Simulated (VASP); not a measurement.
A run of VASP 6.6.1:

Contents of INCAR:

```
ALGO = Fast ; EDIFF = 1E-7
ENCUT = 520 ; GGA = PS
ISIF = 2 ; ISMEAR = 0
LASPH = True ; LCHARG = True
LELF = True ; LREAL = False
LVHAR = True ; LWAVE = False
NBANDS = 22 ; NELM = 100
PREC = Accurate ; SIGMA = 0.1
```

The input KPOINTS:

```
k-points
0
Gamma
  18 18 10
```

POSCAR

```
RuRh
1.0
    2.6890289360      0.0000000000      0.0000000000
   -1.3445144680      2.3287673701      0.0000000000
    0.0000000000      0.0000000000      4.2824311337
Ru Rh
1 1
Direct
    0.0000000000      0.0000000000      0.5000000000
    0.6666666667      0.3333333333      0.0000000000
```

Potentials or basis: VASP PAW PBE potentials, release 64 (Ru_pv, Rh_pv).

Run with:

```console
$ cat potpaw_PBE.64/Ru_pv/POTCAR potpaw_PBE.64/Rh_pv/POTCAR > POTCAR
$ mpirun -np 1 vasp_std > vasp.out
```

Hardware: 1 thread of Intel(R) Xeon(R) Platinum 8488C (Sapphire Rapids), with other jobs on the host.

**Question.** Estimate the wall time of this run.

**Answer.** It took 78 s on 1 thread of Intel(R) Xeon(R) Platinum 8488C (Sapphire Rapids), on a shared host, peak memory 0.23 GiB. Counts: scf iterations 16, k points 222.
